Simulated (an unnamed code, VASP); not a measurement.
**GeSe: VASP beside the unnamed code**

Aim: how closely do two programs agree when they are given the same cell, functional and k mesh? The structure shown is the end of the unnamed-code relaxation below.

Program: the unnamed code. Level of theory: plane waves, with VASP 6.6.1 beside it; PBE with D3(BJ). Results are calculated unless marked as measured.

### 1. Set-up

Symmetry: Pnma, No. 62, orthorhombic system. Conventional cell: a = 10.972 Å, b = 3.880 Å, c = 4.421 Å, α = 90.00°, β = 90.00°, γ = 90.00°. Se has 3 Ge at 2.58 to 2.60 Å nearest. Ge has 3 Se at 2.58 to 2.60 Å nearest. Farther neighbours and most contacts between anions are not listed.

### 2. The unnamed code: relaxation, PBE with D3(BJ)

The unnamed code runs on its PAW soft_1 files.

This run makes the geometry at which the two programs are then compared.

The input, input.yaml:

```yaml
crystal:
  lattice:
    - [10.972373, 0.0, 0.0]
    - [0.0, 3.879732, 0.0]
    - [0.0, 0.0, 4.420882]
  atoms:
    - { symbol: Se, position: [0.8547563, 0.25, 0.4979752] }
    - { symbol: Se, position: [0.1452437, 0.75, 0.5020248] }
    - { symbol: Se, position: [0.6452437, 0.75, 0.9979752] }
    - { symbol: Se, position: [0.3547563, 0.25, 0.0020248] }
    - { symbol: Ge, position: [0.1236143, 0.25, 0.1132236] }
    - { symbol: Ge, position: [0.8763857, 0.75, 0.8867764] }
    - { symbol: Ge, position: [0.3763857, 0.75, 0.6132236] }
    - { symbol: Ge, position: [0.6236143, 0.25, 0.3867764] }
kpoints:
  mp_grid: { grid: [3, 7, 6] }
scf:
  occupations: { method: fermi_dirac, width: 0.02 }
hamiltonian:
  xc: pbe
  pseudopotentials: { kind: paw, paw: { folder: soft_1 } }
  dispersion: d3bj
basis:
  ecutwfc: 600
output:
  forces: true
  stress: true
  write_density: true
  write_potential: true
  elf: true
  volumetric_format: npy
relax:
  f_tol: 0.005
  max_steps: 70
  cell: { stress_tol: 0.02, p_target: 0, fix: [a, b, alpha, beta, gamma] }
```

Run with:

```bash
> dft run input.yaml --threads 4 --pin off --max-ram 10240MiB --backend cpu --events-out ev --progress --plain --runs-dir out
```

Numbers of over 12 decimals in the logs are rounded to 6 here.

The log of the run:

```text
Engine: dft, aarch64-unknown-linux-gnu
Pseudopotentials: kind: paw
Pseudopotential: Se, paw, valence charge 16, recommended cutoff 420 eV (normal), soft_1/Se.paw
Pseudopotential: Ge, paw, valence charge 14, recommended cutoff 420 eV (normal), soft_1/Ge.paw
Functional definition: PBE
  parameter kappa = 0.804
  parameter beta = 0.066725
  exchange = pbe_x(kappa = kappa, mu = beta*pi^2/3)
  correlation = pbe_c(beta = beta)
Crystal: 8 atoms, lattice volume = 188.196 Å³
Basis set: ecut = 600 eV, 6281 PW (Γ), exchange–correlation on 180×64×72 points (8 copies of the dense FFT grid, shifted against one another)
Bands: 72, of which v1, the nominal top of the filled ones, is band 60 counted from 1 (59 counted from 0)
Symmetry: 8 space group operations
Space group: Pnma (ITA 62), of the structure as read, at distance tolerance 5.7e-5 Å
k-points: 32 of 126
Non-local potential: Se, projectors of the file, l = 0: 2, l = 1: 2, l = 2: 3, l = 3: 1
Non-local potential: Ge, projectors of the file, l = 0: 2, l = 1: 2, l = 2: 3, l = 3: 1
PAW form: soft (Blöchl's): semilocal exchange-correlation on the pseudo side does not see the compensation charge
PAW one-centre angular grid: Se, 590 points (default); XC on 64 Gauss nodes
PAW one-centre angular grid: Ge, 590 points (default); XC on 64 Gauss nodes
Initial density: superposition of atomic densities (chi_scale 0.1, normalization cell, long waves kept (reshape's long-wave potential 0.02 eV rms))
Initial wavefunctions: pseudopotential atomic-orbital guess
Functional: x = pbe(κ = 0.804, μ = 0.219515), c = pbe(β = 0.066725)
SCF iter   1: F=—  HF=-39061.932478 eV  |F-HF|=—  |Δ(HF+E_count)|=         —  Δρ=3.61e-2  dr2=3.30e0  ethr=3.10e-3  ⟨swp⟩=6.1  Hψ=7510  notcnv=0
preconditioner: auto → Resta (q_TF=auto, 2.531 Å⁻¹)  ε∞=4.6  [insulator: Δε(μ)=0.388 eV  Ē_g=8.967 eV  σ=0.020 eV  W_gap=1.00  n_scr=56 (ndim 8)  ℏωp=17.1 eV  f_vac=0.000  D(μ)=0.00/eV (n_scr^D=0)  ε∞_Penn≈4.6]
SCF iter   2: F=—  HF=-39061.228873 eV  |F-HF|=—  |Δ(HF+E_count)|=   7.04e-1  Δρ=1.87e-2  dr2=9.11e-1  ethr=2.75e-3  ⟨swp⟩=2.0  Hψ=2860  notcnv=0  defer=179
SCF iter   3: F=—  HF=-39061.000039 eV  |F-HF|=—  |Δ(HF+E_count)|=   2.29e-1  Δρ=3.57e-3  dr2=3.21e-2  ethr=7.59e-4  ⟨swp⟩=3.8  Hψ=3676  notcnv=0  defer=179
SCF iter   4: F=—  HF=-39060.977941 eV  |F-HF|=—  |Δ(HF+E_count)|=   2.21e-2  Δρ=1.63e-3  dr2=5.00e-3  ethr=2.68e-5  ⟨swp⟩=3.0  Hψ=3826  notcnv=0  defer=179
SCF iter   5: F=—  HF=-39060.980252 eV  |F-HF|=—  |Δ(HF+E_count)|=   2.31e-3  Δρ=3.21e-4  dr2=2.57e-4  ethr=4.16e-6  ⟨swp⟩=2.0  Hψ=3610  notcnv=0  defer=179
SCF iter   6: F=—  HF=-39060.980303 eV  |F-HF|=—  |Δ(HF+E_count)|=   5.14e-5  Δρ=1.44e-4  dr2=3.83e-5  ethr=2.14e-7  ⟨swp⟩=2.0  Hψ=4045  notcnv=0  defer=179
SCF iter   7: F=—  HF=-39060.980365 eV  |F-HF|=—  |Δ(HF+E_count)|=   6.21e-5  Δρ=4.60e-5  dr2=4.99e-6  ethr=3.19e-8  ⟨swp⟩=2.0  Hψ=4220  notcnv=0  defer=179
SCF iter   8: F=—  HF=-39060.980371 eV  |F-HF|=—  |Δ(HF+E_count)|=   6.22e-6  Δρ=1.06e-5  dr2=2.35e-7  ethr=4.15e-9  ⟨swp⟩=3.0  Hψ=4045  notcnv=0  defer=179
SCF iter   9: F=-39060.980372 eV  HF=-39060.980372 eV  |F-HF|=6.39e-9  |Δ(HF+E_count)|=   3.76e-7  Δρ=1.93e-6  dr2=7.10e-9  ethr=8.33e-11  ⟨swp⟩=8.0  Hψ=12998  notcnv=0
[...]
preconditioner: auto → Resta (q_TF=auto, 2.531 Å⁻¹)  ε∞=4.5  [insulator: Δε(μ)=0.719 eV  Ē_g=9.143 eV  σ=0.020 eV  W_gap=1.00  n_scr=56 (ndim 8)  ℏωp=17.1 eV  f_vac=0.001  D(μ)=0.00/eV (n_scr^D=0)  ε∞_Penn≈4.5]
SCF iter   2: F=—  HF=-39060.980372 eV  |F-HF|=—  |Δ(HF+E_count)|=   3.39e-5  Δρ=1.30e-6  dr2=3.11e-9  ethr=6.24e-12  ⟨swp⟩=2.9  Hψ=4488  notcnv=0
SCF iter   3: F=—  HF=-39060.980372 eV  |F-HF|=—  |Δ(HF+E_count)|=   4.57e-9  Δρ=4.35e-7  dr2=4.73e-10  ethr=2.59e-12  ⟨swp⟩=2.0  Hψ=2936  notcnv=0
SCF iter   4: F=—  HF=-39060.980372 eV  |F-HF|=—  |Δ(HF+E_count)|=  5.82e-10  Δρ=9.96e-8  dr2=1.91e-11  ethr=1.00e-12  ⟨swp⟩=2.0  Hψ=2880  notcnv=0
SCF iter   5: F=-39060.980372 eV  HF=-39060.980372 eV  |F-HF|=1.46e-11  |Δ(HF+E_count)|=  7.28e-12  Δρ=5.55e-8  dr2=4.74e-12  ethr=1.00e-12  ⟨swp⟩=5.0  Hψ=8613  notcnv=0
WARN: dispersion: an atom stands within reach of a switch of its C6 between two reference coordination numbers of its element: through that C6 alone, e_disp changes by 0.025 eV or more while the distances to its neighbours run over a stretch of 0.05 Å that contains this geometry (sites counted from 0 in the run's list of atoms or, in a supercell that it derives, in that cell's: here a list of 8) — site 4 (Ge): coordination number 3.236 (about 3.03 to 3.45 with every neighbour 0.05 Å farther or nearer), switch near 3.408 between the references 2.919 (weight 0.79) and 3.897 (weight 0.21), e_disp changing by some 0.03 eV; [rest of the remark cut]
SCF 2 converged in 5 iterations: F = -39060.980372 eV  dr2 = 4.74e-12
relax step   2: F+E_penalty+E_count = -39060.98037169 eV  Δ(F+E_penalty+E_count) = -3.165e-9 eV  max|allowed force component| = 1.771e-3 eV/Å  Δτ_max = 0.0000 Å  P = +0.013 GPa  Ω = 188.196 Å³  fix = [a, b, alpha, beta, gamma]  reactions: a +0.011, b +0.014 GPa  stress off target by 1.47e-2 GPa on what of the cell is left free  SCF on the basis re-selected at this cell (its energy is not comparable with the rows above)  (5 SCF iters)
basis re-selected at this cell: Δ(F+E_penalty+E_count) = -3.165e-9 eV, ΔP = +0.000 GPa vs the last step (what re-selecting the basis moved, of the pressure what is left beyond the Pulay correction that the steps carried, after the strain that the cell walked since its last selection, with what the two solves' SCF thresholds leave and, on support functions, any second-order correction that the steps lacked; it is no m [...]
SCF converged after 5 iterations
Free energy (F): -39060.980372 eV
Harris-Foulkes:  -39060.980372 eV  (|F-HF|=1.46e-11)
Internal energy: -39060.980372 eV  (E = F + TS)
E sigma→0 (E₀):  -39060.980372 eV
Fermi energy:    8.446082 eV
--- Per-component energies (eV) ---
  E_band       = -2141.979643
  E_kinetic    = 805.185230
  E_local      = -18968.273356  (includes V_loc(G=0)·N_el)
  E_nonlocal   = -565.810336
  E_hartree    = 9541.746307
  E_xc         = -627.894031
  E_vxc        = -621.610692  (∫ρ·V_xc dr)
  E_paw        = -16549.000607  (= ΣΔE_a)
  E_vpaw       = -1874.962823  (= ΣTr[D̂ρ^β])
  E_aug_tail   = -0.000007  (compensation charges beyond the density's cutoff)
  E_ewald      = -12694.069391
  E_disp       = -2.864181  (pairwise vdW)
  E_smearing   = -0.000000  (= −TS)
  E_closure    = 0.000000  (closes the sum)
  Σ components = -39060.980372   (vs F -39060.980372, Δ=0.00e0)
--- Forces (eV/Å), atoms counted from 1 ---
  atom   1  Se     0.00177084     0.00000000     0.00073236
  atom   2  Se    -0.00177084     0.00000000    -0.00073236
  atom   3  Se    -0.00177084     0.00000000     0.00073236
  atom   4  Se     0.00177084     0.00000000    -0.00073236
  atom   5  Ge    -0.00051272     0.00000000     0.00078242
  atom   6  Ge     0.00051272     0.00000000    -0.00078242
  atom   7  Ge     0.00051272     0.00000000     0.00078242
  atom   8  Ge    -0.00051272     0.00000000    -0.00078242
  max |Σ_I F_I| component: 1.08e-19 eV/Å
--- Stress (GPa, compression-positive) ---
        0.011081       0.000000       0.000000
        0.000000       0.013606       0.000000
        0.000000       0.000000       0.014657
  P = ⅓ Tr σ = 0.0131 GPa (0.131 kbar)
--- Band table (eV; the first three rows and the last of 32) ---
  k-point 0: bands = [... 56 lower, 6.6794, 6.9856, 7.2456, 7.8693, 8.7995, 10.7448, 10.7638, 10.7843, ... 8 higher]
  k-point 1: bands = [... 56 lower, 6.6822, 6.8587, 7.4114, 7.7948, 8.8614, 10.1195, 10.6707, 10.7696, ... 8 higher]
  k-point 2: bands = [... 56 lower, 6.6395, 7.4406, 7.5121, 8.0808, 9.1159, 9.4017, 9.6571, 10.2270, ... 8 higher]
  k-point 31: bands = [... 56 lower, 6.2617, 6.2617, 6.7382, 6.7382, 10.5363, 10.5363, 11.1085, 11.1085, ... 8 higher]
--- Relaxed structure (1 steps of the walk, 1 accepted, 1 SCFs on fresh bases) ---
  F+E_penalty+E_count = -39060.98037169 eV   max|allowed force component| = 1.771e-3 eV/Å   (the final SCF, on the basis selected at the relaxed cell)
  cell:  # Å, volume = 188.1964 Å³
    - [10.972373, 0.0, 0.0]
    - [0.0, 3.879732, 0.0]
    - [0.0, 0.0, 4.420882]
  atoms:
    - { symbol: Se, position: [0.8547563, 0.250000, 0.497975] }
    - { symbol: Se, position: [0.1452437, 0.750000, 0.5020248] }
    - { symbol: Se, position: [0.6452437, 0.750000, 0.9979752] }
    - { symbol: Se, position: [0.3547563, 0.250000, 0.0020248] }
    - { symbol: Ge, position: [0.123614, 0.250000, 0.113224] }
    - { symbol: Ge, position: [0.8763857, 0.750000, 0.886776] }
    - { symbol: Ge, position: [0.3763857, 0.750000, 0.613224] }
    - { symbol: Ge, position: [0.6236143, 0.250000, 0.386776] }
```

Together with a second run for the bands (not shown), it took 48 s on 4 threads of Arm Neoverse V1, shared host.

In the SCF lines HF is the Harris–Foulkes energy and dr2 the Hartree energy of the density residual, in eV; the loop may stop once dr2 is under the threshold and the program's other checks hold. Hψ counts applications of the Hamiltonian.

### 3. VASP: single point, PBE with D3(BJ), pair 1

The same cell, functional, mesh and smearing now go to VASP, with its own data sets.

Lines of VASP's logs that name or quote its potential files are left out.

The input, INCAR:

```
SYSTEM = GeSe
PREC = Accurate
ENCUT = 500
EDIFF = 1E-06
NELM = 120
ISMEAR = -1
SIGMA = 0.02
LREAL = .FALSE.
ALGO = Normal
GGA = PE
IVDW = 12
NBANDS = 49
LORBIT = 11
LWAVE = .FALSE.
LCHARG = .FALSE.
ISIF = 2
LASPH = .TRUE.
GGA_COMPAT = .FALSE.
EFERMI = MIDGAP
KPAR = 2
```

The input, POSCAR:

```
GeSe
1.0
   10.9723730000      0.0000000000      0.0000000000
    0.0000000000      3.8797320000      0.0000000000
    0.0000000000      0.0000000000      4.4208820000
Se Ge
4 4
Direct
    0.8547563000      0.2500000000      0.4979752000
    0.1452437000      0.7500000000      0.5020248000
    0.6452437000      0.7500000000      0.9979752000
    0.3547563000      0.2500000000      0.0020248000
    0.1236143000      0.2500000000      0.1132236000
    0.8763857000      0.7500000000      0.8867764000
    0.3763857000      0.7500000000      0.6132236000
    0.6236143000      0.2500000000      0.3867764000
```

The input, KPOINTS:

```
Automatic mesh
0
Gamma
3 7 6
0 0 0
```

The projector-augmented-wave data sets are Se and Ge_d (PBE family, release 64).

Run with:

```bash
> mpirun -np 2 vasp_std
```

The log of the run:

```text
[banner, memory and clock lines left out]
running    2 mpi-ranks, on    1 nodes
 distrk:  each k-point on    1 cores,    2 groups
 distr:  one band on    1 cores,    1 groups

 POSCAR found type information on POSCAR SeGe
 POSCAR found :  2 types and       8 ions
 LDA part: xc-table for (Slater+PW92), standard interpolation
 POSCAR, INCAR and KPOINTS ok, starting setup
 FFT: planning ... GRIDC
 FFT: planning ... GRID_SOFT
 FFT: planning ... GRID
 WAVECAR not read
 entering main loop
       N       E                     dE             d eps       ncg     rms          rms(c)
DAV:   1     0.898499826667E+03    0.89850E+03   -0.35679E+04  3998   0.335E+03
DAV:   2     0.143184894020E+03   -0.75531E+03   -0.72354E+03  3136   0.948E+02
DAV:   3    -0.202252430560E+02   -0.16341E+03   -0.15586E+03  3593   0.225E+02
DAV:   4    -0.338304326563E+02   -0.13605E+02   -0.13388E+02  3814   0.706E+01
DAV:   5    -0.342135256432E+02   -0.38309E+00   -0.38156E+00  3558   0.127E+01    0.660E+00
DAV:   6    -0.338625678483E+02    0.35096E+00   -0.69834E-01  4373   0.460E+00    0.409E+00
DAV:   7    -0.338550271757E+02    0.75407E-02   -0.29784E-01  3994   0.198E+00    0.113E+00
DAV:   8    -0.338524523941E+02    0.25748E-02   -0.31917E-02  4251   0.136E+00    0.222E-01
DAV:   9    -0.338528540469E+02   -0.40165E-03   -0.44082E-03  3820   0.504E-01    0.811E-02
DAV:  10    -0.338529155625E+02   -0.61516E-04   -0.39108E-04  3668   0.101E-01    0.322E-02
DAV:  11    -0.338529470161E+02   -0.31454E-04   -0.61001E-05  3926   0.527E-02    0.129E-02
DAV:  12    -0.338529420427E+02    0.49734E-05   -0.13580E-05  3268   0.192E-02    0.331E-03
DAV:  13    -0.338529425346E+02   -0.49192E-06   -0.26473E-06  2753   0.968E-03
   1 F= -.36716428E+02 E0= -.36716428E+02  d E =-.336582E-09
```

Parts of OUTCAR (step 3):

```text
ion  position               nearest neighbor table
   1  0.855  0.250  0.498-   8 2.58   6 2.60   6 2.60
   2  0.145  0.750  0.502-   7 2.58   5 2.60   5 2.60
   3  0.645  0.750  0.998-   6 2.58   8 2.60   8 2.60
   4  0.355  0.250  0.002-   5 2.58   7 2.60   7 2.60
   5  0.124  0.250  0.113-   4 2.58   2 2.60   2 2.60
   6  0.876  0.750  0.887-   3 2.58   1 2.60   1 2.60
   7  0.376  0.750  0.613-   2 2.58   4 2.60   4 2.60
   8  0.624  0.250  0.387-   1 2.58   3 2.60   3 2.60

  LATTYP: Found a simple orthorhombic cell.
 ALAT       =     3.8797320000
 B/A-ratio  =     1.1394812838
 C/A-ratio  =     2.8281265304

 Subroutine GETGRP returns: Found  8 space group operations
 (whereof  2 operations were pure point group operations)

The static configuration has the point symmetry S_2 .
 The point group associated with its full space group is D_2h.

 Found     32 irreducible k-points:

   k-points           NKPTS =     32   k-points in BZ     NKDIM =     32   number of bands    NBANDS=     49

   dimension x,y,z NGX =    80 NGY =   28 NGZ =   32
   dimension x,y,z NGXF=   160 NGYF=   56 NGZF=   64

   ENCUT  =  500.0 eV  36.75 Ry    6.06 a.u.  20.01  7.07  8.06*2*pi/ulx,y,z

   NELECT =      80.0000    total number of electrons

 k-points in reciprocal lattice and weights: Automatic mesh
   0.00000000  0.00000000  0.00000000       0.008
   0.33333333  0.00000000  0.00000000       0.016
   0.00000000  0.14285714  0.00000000       0.016
   0.33333333  0.14285714  0.00000000       0.032
   0.00000000  0.28571429  0.00000000       0.016
   0.33333333  0.28571429  0.00000000       0.032
   0.00000000  0.42857143  0.00000000       0.016
   0.33333333  0.42857143  0.00000000       0.032
   0.00000000  0.00000000  0.16666667       0.016
[...]
0.00000000  0.42857143  0.50000000       0.016
   0.33333333  0.42857143  0.50000000       0.032

 average (electrostatic) potential at core
       1 -54.1502       2 -54.1502       3 -54.1502       4 -54.1502       5 -75.1196
       6 -75.1196       7 -75.1196       8 -75.1196

 E-fermi :   4.5024

 k-point     1 :       0.0000    0.0000    0.0000
  band No.  band energies     occupation
    ...
     36       2.3074      2.00000
     37       2.7343      2.00000
     38       3.0479      2.00000
     39       3.3070      2.00000
     40       3.9315      2.00000
     41       4.8534      0.00000
     42       6.7911      0.00000
     43       6.8116      0.00000
     44       6.8354      0.00000
     45       7.1579      0.00000
    ...

 k-point     2 :       0.3333    0.0000    0.0000
  band No.  band energies     occupation
    ...
     36       2.2721      2.00000
     37       2.3237      2.00000
     38       2.5948      2.00000
     39       3.5161      2.00000
     40       3.8271      2.00000
     41       5.8993      0.00000
     42       6.5352      0.00000
     43       6.6007      0.00000
     44       6.8761      0.00000
     45       7.4109      0.00000
    ...

 k-point     3 :       0.0000    0.1429    0.0000
  band No.  band energies     occupation
    ...
     36       2.3401      2.00000
     37       2.4761      2.00000
     38       3.2833      2.00000
     39       3.3443      2.00000
     40       3.7743      2.00000
     41       4.9909      0.00000
     42       6.4903      0.00000
     43       6.8239      0.00000
     44       7.2443      0.00000
     45       7.3305      0.00000
    ...

 Edisp (eV)   -2.86348

  Total       0.04730     0.03751     0.03000     0.00000     0.00000     0.00000
  in kB       0.40270     0.31932     0.25539     0.00000     0.00000     0.00000
  external pressure =        0.33 kB  Pullay stress =        0.00 kB

  energy-cutoff  :      500.00
  volume of cell :      188.20
      direct lattice vectors                 reciprocal lattice vectors
    10.972373000  0.000000000  0.000000000     0.091137988  0.000000000  0.000000000
     0.000000000  3.879732000  0.000000000     0.000000000  0.257749762  0.000000000
     0.000000000  0.000000000  4.420882000     0.000000000  0.000000000  0.226199206

 POSITION                                       TOTAL-FORCE (eV/Angst)
 -----------------------------------------------------------------------------------
      9.37870      0.96993      2.20149         0.010327      0.000000     -0.010339
      1.59367      2.90980      2.21939        -0.010327      0.000000      0.010339
      7.07985      2.90980      4.41193        -0.010327      0.000000     -0.010339
      3.89252      0.96993      0.00895         0.010327      0.000000      0.010339
      1.35634      0.96993      0.50055        -0.013613      0.000000     -0.013249
      9.61603      2.90980      3.92033         0.013613     -0.000000      0.013249
      4.12984      2.90980      2.71099         0.013613     -0.000000     -0.013249
      6.84253      0.96993      1.70989        -0.013613     -0.000000      0.013249
 -----------------------------------------------------------------------------------
    total drift:                               -0.000000      0.000000     -0.000000

  FREE ENERGIE OF THE ION-ELECTRON SYSTEM (eV)
  ---------------------------------------------------
  free  energy   TOTEN  =       -36.7164275221 eV

  energy  without entropy=      -36.7164275217  energy(sigma->0) =      -36.71642752

 total charge
# of ion       s       p       d       tot
------------------------------------------
    1        1.475   2.307   0.033   3.815
    2        1.475   2.307   0.033   3.815
    3        1.475   2.307   0.033   3.815
    4        1.475   2.307   0.033   3.815
    5        1.314   0.790  10.021  12.125
    6        1.314   0.790  10.021  12.125
    7        1.314   0.790  10.021  12.125
    8        1.314   0.790  10.021  12.125
--------------------------------------------------
tot         11.157  12.389  40.214  63.761

[... 3 further parts left out ...]
```

The run ends at a pressure of 0.03 GPa, with forces up to 0.019 eV/Å.

### 4. Differences

Known differences besides the potentials themselves: the data sets hold 120 valence electrons in the unnamed code (on its PAW soft_1 files) and 80 in VASP; the cutoff is 600 eV in the unnamed code and 500 eV in VASP; the unnamed code's pressure holds a Pulay correction, VASP's none. Total energies have different zeros and are not compared.

Compared:

```csv
quantity,unnamed code,VASP,difference
pressure (GPa),0.01,0.03,-0.02
gap on the k mesh (eV),0.719,0.712,+0.007
```

The largest component of a force difference here is 14 meV/Å. A gap on the mesh is an upper bound, since the band edges may lie between its points.

### 5. The unnamed code: relaxation, PBE with D3(BJ)

This run makes the geometry at which the two programs are then compared. The cell compared in this pair holds 187.34 Å³, against 188.20 Å³ for the pair before.

The structure compared here is the end of the unnamed-code relaxation.

Changes to input.yaml since step 2:

```diff
@@ -2,5 +2,5 @@
   lattice:
-    - [10.972373, 0.0, 0.0]
-    - [0.0, 3.879732, 0.0]
-    - [0.0, 0.0, 4.420882]
+    - [10.86264927, 0.0, 0.0]
+    - [0.0, 3.84093468, 0.0]
+    - [0.0, 0.0, 4.447407292]
   atoms:
```

Run with:

```bash
> dft run input.yaml --threads 4 --pin off --max-ram 10240MiB --backend cpu --events-out ev --progress --plain --runs-dir out
```

The log of the run:

```text
[...]
Crystal: 8 atoms, lattice volume = 185.558 Å³
Basis set: ecut = 600 eV, 6205 PW (Γ), exchange–correlation on 180×64×72 points (8 copies of the dense FFT grid, shifted against one another)
Bands: 72, of which v1, the nominal top of the filled ones, is band 60 counted from 1 (59 counted from 0)
Symmetry: 8 space group operations
[...]
k-points: 32 of 126
[...]
- [0, 0, 4.490047]
  atoms:
    - { symbol: Se, position: [0.854778, 0.25, 0.499616] }
    - { symbol: Se, position: [0.145222, 0.75, 0.500384] }
    - { symbol: Se, position: [0.645222, 0.75, 0.999616] }
    - { symbol: Se, position: [0.354778, 0.25, 0.000383976] }
    - { symbol: Ge, position: [0.121878, 0.25, 0.116749] }
    - { symbol: Ge, position: [0.878122, 0.75, 0.883251] }
    - { symbol: Ge, position: [0.378122, 0.75, 0.616749] }
    - { symbol: Ge, position: [0.621878, 0.25, 0.383251] }
[key lines of the parts left out:]
SCF converged after 6 iterations
Free energy (F): -39060.973180 eV
Fermi energy:    8.530090 eV
P = ⅓ Tr σ = 0.4357 GPa (4.357 kbar)
```

Together with a second run for the bands (not shown), it took 94 s on 4 threads of Arm Neoverse V1, shared host.

(Continued in part 2 of 2.)

[Lines on the potential files, build, host, timing and source positions are cut from VASP's logs without a mark.]

[Logs are printed without paths, hosts, clocks, repeated set-up lines and the standing remarks that a program may print on its own settings, such as how far it seeks lower states.]

[Hosts, paths, dates, database ids (printed as entryN), source tags and the programs' standing remarks are cut or masked in the printed files.]

[VASP runs that did not converge can be left out without a line of their own.]
